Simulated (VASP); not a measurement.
# BaReO3 (Pm-3m) in VASP: further runs

BaReO3 is run at these levels: PBEsol; tasks: single point.

All numbers are computed with VASP 6.6.1; they aren't measurements. Logs are shortened: lines on timing, memory, paths and dates and some standing lists are left out, and cuts for length are marked.

### Step 1. The cell of the first run

Symmetry: Pm-3m, No. 221, cubic system. Conventional cell: a = 3.813 Å, b = 3.813 Å, c = 3.813 Å, α = 90.00°, β = 90.00°, γ = 90.00°. Within 3.6 Å of Ba (site symmetry m-3m) lie 12 O at 2.70 Å and 8 Re at 3.30 Å. Within 2.5 Å of Re (site symmetry m-3m) lie 6 O at 1.91 Å. Within 2.5 Å of O (site symmetry 4/mmm) lie 2 Re at 1.91 Å.

### Step 2. Single point, PBEsol

INCAR reads:

```
SYSTEM = BaReO3
PREC     = Accurate       ! precision mode
ENCUT    = 520            ! plane-wave cutoff, eV
EDIFF    = 1E-7           ! SCF threshold, eV
ISMEAR   = -1             ! smearing method
SIGMA    = 0.1            ! smearing width, eV
LREAL    = .FALSE.        ! projectors in reciprocal space
LASPH    = .TRUE.         ! aspherical terms in the spheres
NELM     = 100            ! most SCF steps
ALGO     = Normal         ! electronic algorithm
ISIF     = 2              ! what is computed and relaxed
LWAVE    = .FALSE.        ! write WAVECAR
LCHARG   = .FALSE.        ! write CHGCAR
GGA      = PS             ! functional
NBANDS   = 26             ! bands
```

KPOINTS reads:

```
Automatic mesh
0
G
  6 6 6
  0 0 0
```

POSCAR reads:

```
BaReO3
1.0
    3.8128075084      0.0000000000      0.0000000000
    0.0000000000      3.8128075084      0.0000000000
    0.0000000000      0.0000000000      3.8128075084
Ba Re O
1 1 3
Direct
    0.0000000000      0.0000000000      0.0000000000
    0.5000000000      0.5000000000      0.5000000000
    0.5000000000      0.5000000000      0.0000000000
    0.5000000000      0.0000000000      0.5000000000
    0.0000000000      0.5000000000      0.5000000000
```

Potentials or basis: VASP PAW PBE potentials, release 64 (Ba_sv, Re, O).

Command:

```
> cat potpaw_PBE.64/Ba_sv/POTCAR potpaw_PBE.64/Re/POTCAR potpaw_PBE.64/O/POTCAR > POTCAR
> mpirun -np 1 vasp_std > vasp.out
```

OUTCAR:

```text
SYSTEM = BaReO3
   PREC = Accurate
   ENCUT = 520
   EDIFF = 1E-7
   ISMEAR = -1
   LREAL = .FALSE.
   LASPH = .TRUE.
   NELM = 100
   ISIF = 2
   GGA = PS

 ion  position               nearest neighbor table
   1  0.000  0.000  0.000-   3 2.70   4 2.70   5 2.70   4 2.70   5 2.70   3 2.70   5 2.70   5 2.70
                             3 2.70   4 2.70   4 2.70   3 2.70   2 3.30   2 3.30   2 3.30   2 3.30
   2  0.500  0.500  0.500-   3 1.91   4 1.91   5 1.91   3 1.91   4 1.91   5 1.91   1 3.30   1 3.30
                             1 3.30   1 3.30   1 3.30   1 3.30   1 3.30   1 3.30
   3  0.500  0.500  0.000-   2 1.91   2 1.91   1 2.70   1 2.70   1 2.70   1 2.70
   4  0.500  0.000  0.500-   2 1.91   2 1.91   1 2.70   1 2.70   1 2.70   1 2.70
   5  0.000  0.500  0.500-   2 1.91   2 1.91   1 2.70   1 2.70   1 2.70   1 2.70

  LATTYP: Found a simple cubic cell.
 ALAT       =     3.8128075084

  Lattice vectors:

 A1 = (   3.8128075084,   0.0000000000,   0.0000000000)
 A2 = (   0.0000000000,   3.8128075084,   0.0000000000)
 A3 = (   0.0000000000,   0.0000000000,   3.8128075084)

Analysis of symmetry for initial positions (statically):
=====================================================================
 Subroutine PRICEL returns:
 Original cell was already a primitive cell.

 Routine SETGRP: Setting up the symmetry group for a
 simple cubic supercell.

 Subroutine GETGRP returns: Found 48 space group operations
 (whereof 48 operations were pure point group operations)
 out of a pool of 48 trial point group operations.

The static configuration has the point symmetry O_h .

Analysis of symmetry for dynamics (positions and initial velocities):
=====================================================================
 Subroutine PRICEL returns:
 Original cell was already a primitive cell.

 Routine SETGRP: Setting up the symmetry group for a
 simple cubic supercell.

 Subroutine GETGRP returns: Found 48 space group operations
 (whereof 48 operations were pure point group operations)
 out of a pool of 48 trial point group operations.

The dynamic configuration has the point symmetry O_h .

 Subroutine INISYM returns: Found 48 space group operations
 (whereof 48 operations are pure point group operations),
 and found     1 'primitive' translations

----------------------------------------------------------------------------------------

                                     Primitive cell

  volume of cell :      55.4287

  direct lattice vectors                    reciprocal lattice vectors
     3.812807508  0.000000000  0.000000000     0.262273927  0.000000000  0.000000000
     0.000000000  3.812807508  0.000000000     0.000000000  0.262273927  0.000000000
     0.000000000  0.000000000  3.812807508     0.000000000  0.000000000  0.262273927

  length of vectors
     3.812807508  3.812807508  3.812807508     0.262273927  0.262273927  0.262273927

  position of ions in fractional coordinates (direct lattice)
     0.000000000  0.000000000  0.000000000
     0.500000000  0.500000000  0.500000000
     0.500000000  0.500000000  0.000000000
     0.500000000  0.000000000  0.500000000
     0.000000000  0.500000000  0.500000000

  ion indices of the primitive-cell ions
   primitive index   ion index
                 1           1
                 2           2
                 3           3
                 4           4
                 5           5

----------------------------------------------------------------------------------------

 KPOINTS: Automatic mesh

Automatic generation of k-mesh.
 Grid dimensions read from file:
 generate k-points for:    6    6    6

 Generating k-lattice:

  Cartesian coordinates                     Fractional coordinates (reciprocal lattice)
     0.043712321  0.000000000  0.000000000     0.166666667  0.000000000  0.000000000
     0.000000000  0.043712321  0.000000000     0.000000000  0.166666667  0.000000000
     0.000000000  0.000000000  0.043712321     0.000000000  0.000000000  0.166666667

  Length of vectors
     0.043712321  0.043712321  0.043712321

  Shift w.r.t. Gamma in fractional coordinates (k-lattice)
     0.000000000  0.000000000  0.000000000

 Subroutine IBZKPT returns following result:
 ===========================================

 Found     20 irreducible k-points:

 Following reciprocal coordinates:
            Coordinates               Weight
  0.000000  0.000000  0.000000      1.000000
  0.166667  0.000000  0.000000      6.000000
  0.333333  0.000000  0.000000      6.000000
  0.500000  0.000000  0.000000      3.000000
  0.166667  0.166667  0.000000     12.000000
  0.333333  0.166667  0.000000     24.000000
[... 12 lines left out ...]
  0.500000  0.500000  0.333333      6.000000
  0.500000  0.500000  0.500000      1.000000
   k-points           NKPTS =     20   k-points in BZ     NKDIM =     20   number of bands    NBANDS=     26
   number of dos      NEDOS =    301   number of ions     NIONS =      5
   total plane-waves  NPLWV =  21952
   dimension x,y,z NGX =    28 NGY =   28 NGZ =   28
   dimension x,y,z NGXF=    56 NGYF=   56 NGZF=   56
   ions per type =               1   1   3
   NGX,Y,Z   is equivalent  to a cutoff of  12.21, 12.21, 12.21 a.u.
   NGXF,Y,Z  is equivalent  to a cutoff of  24.42, 24.42, 24.42 a.u.
 SYSTEM =  BaReO3
   PREC   = accura    normal or accurate (medium, high low for compatibility)
   ISTART =      0    job   : 0-new  1-cont  2-samecut
   ICHARG =      2    charge: 1-file 2-atom 10-const
   ISPIN  =      1    spin polarized calculation?
   LNONCOLLINEAR =      F non collinear calculations
   LSORBIT =      F    spin-orbit coupling
   LASPH  =      T    aspherical Exc in radial PAW
   ENCUT  =  520.0 eV  38.22 Ry    6.18 a.u.   7.09  7.09  7.09*2*pi/ulx,y,z
   NELM   =    100;   NELMIN=  2; NELMDL= -5     # of ELM steps
   EDIFF  = 0.1E-06   stopping-criterion for ELM
   LREAL  =      F    real-space projection
   EDIFFG = 0.1E-05   stopping-criterion for IOM
   NSW    =      0    number of steps for IOM
   IBRION =     -1    ionic relax: 0-MD 1-quasi-New 2-CG
   NFREE  =      0    steps in history (QN), initial steepest desc. (CG)
   ISIF   =      2    stress and relaxation
   ISYM   =      2    0-nonsym 1-usesym 2-fastsym
   POTIM  = 0.5000    time-step for ionic-motion
   TEBEG  =    0.0;   TEEND  =   0.0 temperature during run
   PSTRESS=    0.0 pullay stress
   NELECT =      35.0000    total number of electrons
   NUPDOWN=      -1.0000    fix difference up-down
   EMIN   =  10.00;   EMAX   =-10.00  energy-range for DOS
   EFERMI =   0.00;   METHOD = LEGACY
   ISMEAR =    -1;   SIGMA  =   0.10  broadening in eV -4-tet -1-fermi 0-gaus
   EFERMI_NEDOS =   21; number of points for ismear=-14 and -15
   IALGO  =     38    algorithm
   IMIX   =      4    mixing-type and parameters
     AMIX     =   0.40;   BMIX     =  1.00
     AMIX_MAG =   1.60;   BMIX_MAG =  1.00
  volume/ion in A,a.u.               =      11.09        74.81
  Fermi-wavevector in a.u.,A,eV,Ry     =   1.404492  2.654105 26.838826  1.972598
  Thomas-Fermi vector in A             =   2.527048
   LORBIT       =      0    0 simple, 1 ext, 2 COOP (PROOUT), +10 PAW based schemes
   GGA     = PS    functional components
   LHFCALC =     F    Hartree Fock is set to
   AEXX    =    0.0000 exact exchange contribution
   IVDW    =     0    specifies the selected vdW correction
   LEPSILON=     F    determine dielectric tensor
   LRPA    =     F    only Hartree local field effects (RPA)
 non-spin polarized calculation
  energy-cutoff  :      520.00
  volume of cell :       55.43
 maximum number of plane-waves:      1510
   NGX = 15   NGY = 15   NGZ = 15

 number of electron      34.9999979 magnetization

 Free energy of the ion-electron system (eV)
  ---------------------------------------------------
  ext. energy  EPLUGINS =         0.00000000
  ---------------------------------------------------
  free energy    TOTEN  =       -40.12491844 eV

  energy without entropy =      -40.04370179  energy(sigma->0) =      -40.08431011

 E-fermi :   8.1188     XC(G=0): -12.6405

 val. band max:        8.0707517790   @ k =   0.3333   0.3333   0.1667
 cond. band min:       8.1889217166   @ k =   0.3333   0.3333   0.1667
 fundamental gap:      0.1181699376
 Fermi energy:         8.1188190067

 k-point     1 :       0.0000    0.0000    0.0000
  band No.  band energies     occupation
      1     -20.1875      2.00000
      2     -13.6091      2.00000
      3     -13.1450      2.00000
      4     -13.1450      2.00000
      5      -5.4017      2.00000
      6      -5.4017      2.00000
[... 18 lines left out ...]
     25      14.1506      0.00000
     26      14.1506      0.00000

 k-point     2 :       0.1667    0.0000    0.0000
  band No.  band energies     occupation
      1     -20.1152      2.00000
      2     -13.7139      2.00000
      3     -13.1310      2.00000
      4     -12.9840      2.00000
      5      -5.3465      2.00000
      6      -5.3465      2.00000
[... 18 lines left out ...]
     25      13.8446      0.00000
     26      14.4467      0.00000

 k-point     3 :       0.3333    0.0000    0.0000
  band No.  band energies     occupation
      1     -19.9618      2.00000
      2     -14.0580      2.00000
      3     -13.1039      2.00000
      4     -12.4486      2.00000
      5      -5.2314      2.00000
      6      -5.2314      2.00000
[... 18 lines left out ...]
     25      14.8407      0.00000
     26      14.8421      0.00000

 k-point     4 :       0.5000    0.0000    0.0000
  band No.  band energies     occupation
      1     -19.8800      2.00000
      2     -14.2433      2.00000
      3     -13.0904      2.00000
      4     -12.1167      2.00000
      5      -5.1713      2.00000
      6      -5.1713      2.00000
[... 18 lines left out ...]
     25      14.8888      0.00000
     26      14.8888      0.00000

 k-point     5 :       0.1667    0.1667    0.0000
  band No.  band energies     occupation
      1     -20.0499      2.00000
      2     -13.7043      2.00000
      3     -13.0137      2.00000
      4     -13.0105      2.00000
      5      -5.4231      2.00000
      6      -5.2790      2.00000
[... 18 lines left out ...]
     25      13.9776      0.00000
     26      14.5066      0.00000

 k-point     6 :       0.3333    0.1667    0.0000
  band No.  band energies     occupation
      1     -19.9120      2.00000
      2     -13.9085      2.00000
      3     -13.0096      2.00000
      4     -12.5381      2.00000
      5      -5.3528      2.00000
      6      -5.1357      2.00000
[... 311 lines left out ...]
 k-point    17 :       0.3333    0.3333    0.3333
  band No.  band energies     occupation
      1     -19.6877      2.00000
      2     -13.0095      2.00000
      3     -12.5680      2.00000
      4     -12.5680      2.00000
      5      -6.1828      2.00000
      6      -6.1828      2.00000
[... 18 lines left out ...]
     25      15.3679      0.00000
     26      15.3679      0.00000

 k-point    18 :       0.5000    0.3333    0.3333
  band No.  band energies     occupation
      1     -19.6458      2.00000
      2     -12.8879      2.00000
      3     -12.5157      2.00000
      4     -12.3743      2.00000
      5      -6.4083      2.00000
      6      -6.1807      2.00000
[... 18 lines left out ...]
     25      15.4314      0.00000
     26      16.3436      0.00000

 k-point    19 :       0.5000    0.5000    0.3333
  band No.  band energies     occupation
      1     -19.6083      2.00000
      2     -12.6439      2.00000
      3     -12.3565      2.00000
      4     -12.3565      2.00000
      5      -6.4343      2.00000
      6      -6.4343      2.00000
[... 18 lines left out ...]
     25      15.9474      0.00000
     26      16.9836      0.00000

 k-point    20 :       0.5000    0.5000    0.5000
  band No.  band energies     occupation
      1     -19.5732      2.00000
      2     -12.2854      2.00000
      3     -12.2854      2.00000
      4     -12.2854      2.00000
      5      -6.7295      2.00000
      6      -6.7295      2.00000
[... 18 lines left out ...]
     25      16.9871      0.00000
     26      17.0556      0.00000

------------------------ aborting loop because EDIFF is reached ----------------------------------------

  FORCE on cell =-STRESS in cart. coord.  units (eV):
  Direction    XX          YY          ZZ          XY          YZ          ZX
  --------------------------------------------------------------------------------------
  -------------------------------------------------------------------------------------
  Total       16.5968061     16.5968061     16.5968061      0.0000000     -0.0000000      0.0000000
  in kB      479.7339596    479.7339596    479.7339596      0.0000000     -0.0000000      0.0000000
  external PRESSURE =     479.7339596 kB  Pullay stress =       0.0000000 kB

 VOLUME and BASIS-vectors are now :
 -----------------------------------------------------------------------------
  energy-cutoff  :      520.00
  volume of cell :       55.43
      direct lattice vectors                 reciprocal lattice vectors
     3.812807508  0.000000000  0.000000000     0.262273927  0.000000000  0.000000000
     0.000000000  3.812807508  0.000000000     0.000000000  0.262273927  0.000000000
     0.000000000  0.000000000  3.812807508     0.000000000  0.000000000  0.262273927

 POSITION                                       TOTAL-FORCE (eV/Angst)
 -----------------------------------------------------------------------------------
      0.00000      0.00000      0.00000         0.000000      0.000000      0.000000
      1.90640      1.90640      1.90640         0.000000      0.000000      0.000000
      1.90640      1.90640      0.00000         0.000000      0.000000      0.000000
      1.90640      0.00000      1.90640         0.000000      0.000000      0.000000
      0.00000      1.90640      1.90640         0.000000      0.000000      0.000000
 -----------------------------------------------------------------------------------
    total drift:                                0.000000      0.000000      0.000000

  FREE ENERGIE OF THE ION-ELECTRON SYSTEM (eV)
  ---------------------------------------------------
  free  energy   TOTEN  =       -40.1249184360 eV

  energy  without entropy=      -40.0437017900  energy(sigma->0) =      -40.08431011
```

Wall time 14 s (1 thread of Intel Xeon 6975P-C (Granite Rapids), shared host); peak memory 0.17 GiB.

What came out:

| Property | Result |
| --- | --- |
| Free energy | -40.1249 eV |
| Pressure | 48.0 GPa |

Caveat: the PAW data sets were made with another functional, which shifts forces and pressure a little; spin-orbit coupling is left out, which moves the levels of the heavy elements; an odd number of electrons without spin polarisation forces a metal; a magnetic or distorted state may lie lower.

### Step 3. Single point, PBEsol

This run uses another cell than the first one, of 11.40 Å³/atom, 1.028 times its volume.

INCAR reads:

```
SYSTEM = BaReO3
PREC = Accurate
ENCUT = 520
EDIFF = 1E-6
ISMEAR = -1
SIGMA = 0.1
LREAL = .FALSE.
LASPH = .TRUE.
NELM = 100
ALGO = Normal
ISIF = 2
LWAVE = .FALSE.
LCHARG = .TRUE.
GGA = PS
LELF = .TRUE.
LVHAR = .TRUE.
NBANDS = 26
```

KPOINTS reads:

```
regular mesh
0
G
  6 6 6
  0 0 0
```

POSCAR, as its differences from that of step 2:

```diff
@@ -2,5 +2,5 @@
 1.0
-    3.8128075084      0.0000000000      0.0000000000
-    0.0000000000      3.8128075084      0.0000000000
-    0.0000000000      0.0000000000      3.8128075084
+    3.8484027549      0.0000000000      0.0000000000
+    0.0000000000      3.8484027549      0.0000000000
+    0.0000000000      0.0000000000      3.8484027549
 Ba Re O
```

Potentials or basis: VASP PAW PBE potentials, release 64 (Ba_sv, Re, O).

Command:

```
> cat potpaw_PBE.64/Ba_sv/POTCAR potpaw_PBE.64/Re/POTCAR potpaw_PBE.64/O/POTCAR > POTCAR
> mpirun -np 1 vasp_std > vasp.out
```

Wall time 15 s (1 thread of Intel Xeon 6975P-C (Granite Rapids), shared host); peak memory 0.18 GiB.

The run converged. Its results:

```yaml
Free_energy: -40.5416 eV
Pressure: 37.0 GPa
```

Levels at points of the mesh, in eV from the Fermi level:
```csv
k point,band 13,band 14,band 15,band 16,band 17,band 18,band 19,band 20,band 21,band 22
"(0.00, 0.00, 0.00)",-5.33,-4.17,-4.17,-4.17,-3.09,-3.09,-3.09,1.29,1.29,1.92
"(0.50, 0.00, 0.00)",-6.33,-6.12,-4.91,-4.91,-2.83,0.42,0.42,1.91,3.76,4.48
"(0.50, 0.50, 0.00)",-5.88,-4.74,-4.74,-4.09,0.46,0.46,1.30,3.00,4.81,5.26
"(0.50, 0.50, 0.50)",-6.83,-3.99,-3.99,-3.99,1.87,1.87,1.87,3.32,3.32,3.32
```

Caveat: the PAW data sets were made with another functional, which shifts forces and pressure a little; spin-orbit coupling is left out, which moves the levels of the heavy elements; an odd number of electrons without spin polarisation forces a metal; a magnetic or distorted state may lie lower.

[end of part 1 of 2]
